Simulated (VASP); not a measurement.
# CuI (F-43m) in VASP: single point with r2SCANh

Aim: the single point of CuI with r2SCANh.

Program: VASP 6.6.1. These are calculated values, not measurements. Logs are shortened: lines on timing, memory, paths and dates and some standing lists are left out, and cuts for length are marked.

### 1 The cell of the first run

Symmetry: F-43m, No. 216, cubic system. Conventional cell: a = 6.063 Å, b = 6.063 Å, c = 6.063 Å, α = 90.00°, β = 90.00°, γ = 90.00°. Within 3.5 Å of Cu (site symmetry -43m) lie 4 I at 2.63 Å. Within 3.5 Å of I (site symmetry -43m) lie 4 Cu at 2.63 Å.

### 2 Single point, r2SCANh

The input, POSCAR:

```
CuI
1.0
    0.0000000000      3.0315000000      3.0315000000
    3.0315000000      0.0000000000      3.0315000000
    3.0315000000      3.0315000000      0.0000000000
Cu I
1 1
Direct
    0.2500000000      0.2500000000      0.2500000000
    0.0000000000      0.0000000000      0.0000000000
```

The input, INCAR.step1:

```
SYSTEM = CuI
ALGO = Normal ; EDIFF = 1E-5
ENCUT = 520 ; GGA = PE
ISIF = 2 ; ISMEAR = 0
LASPH = .True. ; LCHARG = .False.
LREAL = .False. ; LUSENCCL = .False.
LWAVE = .True. ; NBANDS = 16
NELM = 100 ; PREC = Accurate
SIGMA = 0.02
```

The input, INCAR.step2:

```
SYSTEM = CuI
AEXX = 0.1 ; ALGO = Normal
EDIFF = 1E-6 ; ENCUT = 520
ISIF = 2 ; ISMEAR = 0
ISTART = 1 ; LASPH = .True.
LCHARG = .False. ; LHFCALC = .True.
LMIXTAU = .True. ; LREAL = .False.
LUSENCCL = .False. ; LWAVE = .False.
METAGGA = R2SCAN ; NBANDS = 16
NELM = 100 ; PREC = Accurate
PRECFOCK = Normal ; SIGMA = 0.02
```

The input, KPOINTS:

```
k-points
0
Gamma
  6 6 6
  0 0 0
```

Potentials or basis: VASP PAW PBE potentials, release 64 (Cu, I).

The run is started by

```sh
$ cat potpaw_PBE.64/Cu/POTCAR potpaw_PBE.64/I/POTCAR > POTCAR
$ cp INCAR.step1 INCAR
$ mpirun -np 1 vasp_std > vasp.out
$ cp INCAR.step2 INCAR
$ mpirun -np 1 vasp_std > vasp.out
```

OUTCAR:

```text
SYSTEM = CuI
   AEXX = 0.1
   EDIFF = 1E-6
   ENCUT = 520
   ISIF = 2
   ISMEAR = 0
   ISTART = 1
   LASPH = .True.
   LHFCALC = .True.
   LREAL = .False.
   METAGGA = R2SCAN
   NELM = 100
   PREC = Accurate
   PRECFOCK = Normal

 ion  position               nearest neighbor table
   1  0.250  0.250  0.250-   2 2.63   2 2.63   2 2.63   2 2.63
   2  0.000  0.000  0.000-   1 2.63   1 2.63   1 2.63   1 2.63

  LATTYP: Found a face centered cubic cell.
 ALAT       =     6.0630000000

  Lattice vectors:

 A1 = (   0.0000000000,   3.0315000000,   3.0315000000)
 A2 = (   3.0315000000,   0.0000000000,   3.0315000000)
 A3 = (   3.0315000000,   3.0315000000,   0.0000000000)

Analysis of symmetry for initial positions (statically):
=====================================================================
 Subroutine PRICEL returns:
 Original cell was already a primitive cell.

 Routine SETGRP: Setting up the symmetry group for a
 face centered cubic supercell.

 Subroutine GETGRP returns: Found 24 space group operations
 (whereof 24 operations were pure point group operations)
 out of a pool of 48 trial point group operations.

The static configuration has the point symmetry T_d .

Analysis of symmetry for dynamics (positions and initial velocities):
=====================================================================
 Subroutine PRICEL returns:
 Original cell was already a primitive cell.

 Routine SETGRP: Setting up the symmetry group for a
 face centered cubic supercell.

 Subroutine GETGRP returns: Found 24 space group operations
 (whereof 24 operations were pure point group operations)
 out of a pool of 48 trial point group operations.

The dynamic configuration has the point symmetry T_d .

 Subroutine INISYM returns: Found 24 space group operations
 (whereof 24 operations are pure point group operations),
 and found     1 'primitive' translations

----------------------------------------------------------------------------------------

                                     Primitive cell

  volume of cell :      55.7189

  direct lattice vectors                    reciprocal lattice vectors
     0.000000000  3.031500000  3.031500000    -0.164934851  0.164934851  0.164934851
     3.031500000  0.000000000  3.031500000     0.164934851 -0.164934851  0.164934851
     3.031500000  3.031500000  0.000000000     0.164934851  0.164934851 -0.164934851

  length of vectors
     4.287188414  4.287188414  4.287188414     0.285675541  0.285675541  0.285675541

  position of ions in fractional coordinates (direct lattice)
     0.250000000  0.250000000  0.250000000
     0.000000000  0.000000000  0.000000000

  ion indices of the primitive-cell ions
   primitive index   ion index
                 1           1
                 2           2

----------------------------------------------------------------------------------------

 KPOINTS: k-points

Automatic generation of k-mesh.
 Grid dimensions read from file:
 generate k-points for:    6    6    6

 Generating k-lattice:

  Cartesian coordinates                     Fractional coordinates (reciprocal lattice)
    -0.027489142  0.027489142  0.027489142     0.166666667  0.000000000  0.000000000
     0.027489142 -0.027489142  0.027489142     0.000000000  0.166666667  0.000000000
     0.027489142  0.027489142 -0.027489142     0.000000000  0.000000000  0.166666667

  Length of vectors
     0.047612590  0.047612590  0.047612590

  Shift w.r.t. Gamma in fractional coordinates (k-lattice)
     0.000000000  0.000000000  0.000000000

 Subroutine IBZKPT returns following result:
 ===========================================

 Found     16 irreducible k-points:

 Following reciprocal coordinates:
            Coordinates               Weight
  0.000000  0.000000  0.000000      1.000000
  0.166667  0.000000  0.000000      8.000000
  0.333333  0.000000  0.000000      8.000000
  0.500000  0.000000  0.000000      4.000000
  0.166667  0.166667  0.000000      6.000000
  0.333333  0.166667  0.000000     24.000000
[... 8 lines left out ...]
 -0.333333  0.333333  0.166667     24.000000
 -0.333333  0.500000  0.166667     12.000000
   k-points           NKPTS =     16   k-points in BZ     NKDIM =    216   number of bands    NBANDS=     16
   number of dos      NEDOS =    301   number of ions     NIONS =      2
   total plane-waves  NPLWV =  32768
   dimension x,y,z NGX =    32 NGY =   32 NGZ =   32
   dimension x,y,z NGXF=    64 NGYF=   64 NGZF=   64
   ions per type =               1   1
   NGX,Y,Z   is equivalent  to a cutoff of  12.41, 12.41, 12.41 a.u.
   NGXF,Y,Z  is equivalent  to a cutoff of  24.82, 24.82, 24.82 a.u.
 SYSTEM =  CuI
   PREC   = accura    normal or accurate (medium, high low for compatibility)
   ISTART =      1    job   : 0-new  1-cont  2-samecut
   ICHARG =      0    charge: 1-file 2-atom 10-const
   ISPIN  =      1    spin polarized calculation?
   LNONCOLLINEAR =      F non collinear calculations
   LSORBIT =      F    spin-orbit coupling
   LASPH  =      T    aspherical Exc in radial PAW
   ENCUT  =  520.0 eV  38.22 Ry    6.18 a.u.   7.97  7.97  7.97*2*pi/ulx,y,z
   NELM   =    100;   NELMIN=  2; NELMDL=  0     # of ELM steps
   EDIFF  = 0.1E-05   stopping-criterion for ELM
   LREAL  =      F    real-space projection
   EDIFFG = 0.1E-04   stopping-criterion for IOM
   NSW    =      0    number of steps for IOM
   IBRION =     -1    ionic relax: 0-MD 1-quasi-New 2-CG
   NFREE  =      0    steps in history (QN), initial steepest desc. (CG)
   ISIF   =      2    stress and relaxation
   ISYM   =      3    0-nonsym 1-usesym 2-fastsym
   POTIM  = 0.5000    time-step for ionic-motion
   TEBEG  =    0.0;   TEEND  =   0.0 temperature during run
   PSTRESS=    0.0 pullay stress
   NELECT =      18.0000    total number of electrons
   NUPDOWN=      -1.0000    fix difference up-down
   EMIN   =  10.00;   EMAX   =-10.00  energy-range for DOS
   EFERMI =   0.00;   METHOD = LEGACY
   ISMEAR =     0;   SIGMA  =   0.02  broadening in eV -4-tet -1-fermi 0-gaus
   EFERMI_NEDOS =   21; number of points for ismear=-14 and -15
   IALGO  =     38    algorithm
   IMIX   =      1    mixing-type and parameters
     AMIX     =   0.40;   BMIX     =  1.00
     AMIX_MAG =   1.60;   BMIX_MAG =  1.00
  volume/ion in A,a.u.               =      27.86       188.00
  Fermi-wavevector in a.u.,A,eV,Ry     =   1.123306  2.122741 17.168055  1.261816
  Thomas-Fermi vector in A             =   2.259971
   LORBIT       =      0    0 simple, 1 ext, 2 COOP (PROOUT), +10 PAW based schemes
   METAGGA = R2SCAN    functional components
   LHFCALC =     T    Hartree Fock is set to
   PRECFOCK=normal    Normal, Fast or Accurate (Low or Medium for compatibility)
   ENCUT4O =  -1.0   cutoff for four orbital integrals eV
   NKREDX  =     1    reduce k-point grid by
   NKREDY  =     1    reduce k-point grid by
   NKREDZ  =     1    reduce k-point grid by
   AEXX    =    0.1000 exact exchange contribution
   HFSCREEN=    0.0000 screening length (either q_TF or 0.3 A-1)
   HFSCREENC=   0.0000 screening length for correlation (either q_TF or 0.3 A-1)
   ENCUTFOCK=  -1.0 apply spherical cutoff to Coloumb kernel
   IVDW    =     0    specifies the selected vdW correction
   LEPSILON=     F    determine dielectric tensor
   LRPA    =     F    only Hartree local field effects (RPA)
 non-spin polarized calculation
 Gauss-broadening in eV      SIGMA  =   0.02
  energy-cutoff  :      520.00
  volume of cell :       55.72
 maximum number of plane-waves:      1524
  NGX = 24; NGY = 24; NGZ = 24

 number of electron      18.0000015 magnetization

 Free energy of the ion-electron system (eV)
  ---------------------------------------------------
  ext. energy  EPLUGINS =         0.00000000
  ---------------------------------------------------
  free energy    TOTEN  =       -33.44563927 eV

  energy without entropy =      -33.44563927  energy(sigma->0) =      -33.44563927

 E-fermi :   3.8562     XC(G=0):  -8.6162

 val. band max:        3.7377173272   @ k =   0.0000   0.0000   0.0000
 cond. band min:       6.1377852758   @ k =   0.0000   0.0000   0.0000
 fundamental gap:      2.4000679486
 Fermi energy:         3.8561591151

 k-point     1 :       0.0000    0.0000    0.0000
  band No.  band energies     occupation
      1     -11.0147      2.00000
      2      -0.1506      2.00000
      3      -0.1505      2.00000
      4      -0.1505      2.00000
      5       1.6470      2.00000
      6       1.6470      2.00000
[... 8 lines left out ...]
     15      14.6057      0.00000
     16      14.6057      0.00000

 k-point     2 :       0.1667    0.0000    0.0000
  band No.  band energies     occupation
      1     -10.8787      2.00000
      2      -0.5919      2.00000
      3      -0.1326      2.00000
      4      -0.1326      2.00000
      5       1.6381      2.00000
      6       1.6381      2.00000
[... 8 lines left out ...]
     15      13.7132      0.00000
     16      14.2242      0.00000

 k-point     3 :       0.3333    0.0000    0.0000
  band No.  band energies     occupation
      1     -10.5799      2.00000
      2      -1.5299      2.00000
      3      -0.1033      2.00000
      4      -0.1032      2.00000
      5       1.6479      2.00000
      6       1.6480      2.00000
[... 8 lines left out ...]
     15      14.2645      0.00000
     16      14.2645      0.00000

 k-point     4 :       0.5000    0.0000    0.0000
  band No.  band energies     occupation
      1     -10.4139      2.00000
      2      -2.0085      2.00000
      3      -0.0926      2.00000
      4      -0.0925      2.00000
      5       1.6730      2.00000
      6       1.6731      2.00000
[... 8 lines left out ...]
     15      16.0322      0.00000
     16      16.0323      0.00000
[... 172 lines left out ...]
 k-point    14 :       0.5000    0.3333    0.1667
  band No.  band energies     occupation
      1     -10.3736      2.00000
      2      -1.5349      2.00000
      3      -0.5498      2.00000
      4      -0.1290      2.00000
      5       1.5880      2.00000
      6       1.6631      2.00000
[... 8 lines left out ...]
     15      16.2133      0.00000
     16      17.2915      0.00000

 k-point    15 :      -0.3333    0.3333    0.1667
  band No.  band energies     occupation
      1     -10.2602      2.00000
      2      -1.5638      2.00000
      3      -0.8530      2.00000
      4      -0.1497      2.00000
      5       1.5451      2.00000
      6       1.6512      2.00000
[... 8 lines left out ...]
     15      16.3282      0.00000
     16      17.0129      0.00000

 k-point    16 :      -0.3333    0.5000    0.1667
  band No.  band energies     occupation
      1     -10.2069      2.00000
      2      -1.6782      2.00000
      3      -0.6954      2.00000
      4      -0.2105      2.00000
      5       1.5987      2.00000
      6       1.6248      2.00000
[... 8 lines left out ...]
     15      16.7113      0.00000
     16      17.3010      0.00000

------------------------ aborting loop because EDIFF is reached ----------------------------------------

  FORCE on cell =-STRESS in cart. coord.  units (eV):
  Direction    XX          YY          ZZ          XY          YZ          ZX
  --------------------------------------------------------------------------------------
  -------------------------------------------------------------------------------------
  Total       -0.2213468     -0.2213468     -0.2213468      0.0000000      0.0000000     -0.0000000
  in kB       -6.3647470     -6.3647470     -6.3647470      0.0000000      0.0000000     -0.0000000
  external PRESSURE =      -6.3647470 kB  Pullay stress =       0.0000000 kB

 VOLUME and BASIS-vectors are now :
 -----------------------------------------------------------------------------
  energy-cutoff  :      520.00
  volume of cell :       55.72
      direct lattice vectors                 reciprocal lattice vectors
     0.000000000  3.031500000  3.031500000    -0.164934851  0.164934851  0.164934851
     3.031500000  0.000000000  3.031500000     0.164934851 -0.164934851  0.164934851
     3.031500000  3.031500000  0.000000000     0.164934851  0.164934851 -0.164934851

 POSITION                                       TOTAL-FORCE (eV/Angst)
 -----------------------------------------------------------------------------------
      1.51575      1.51575      1.51575         0.000000     -0.000000      0.000000
      0.00000      0.00000      0.00000        -0.000000      0.000000     -0.000000
 -----------------------------------------------------------------------------------
    total drift:                                0.000092      0.000057      0.000048

  FREE ENERGIE OF THE ION-ELECTRON SYSTEM (eV)
  ---------------------------------------------------
  free  energy   TOTEN  =       -33.4456392672 eV

  energy  without entropy=      -33.4456392672  energy(sigma->0) =      -33.44563927
```

Wall time 21 min (1 × NVIDIA H100 80GB with 1 thread of AMD EPYC 7R13 (Zen 3), shared host); peak memory 1.3 GiB.

Results:

| Item | Value |
| --- | --- |
| Free energy | -33.4456 eV |
| Pressure | -0.6 GPa |
| Band gap on the k mesh | 2.40 eV |

Caveat: the PAW data sets were made with another functional, which shifts forces and pressure a little; spin-orbit coupling is left out, which moves the levels of the heavy elements.
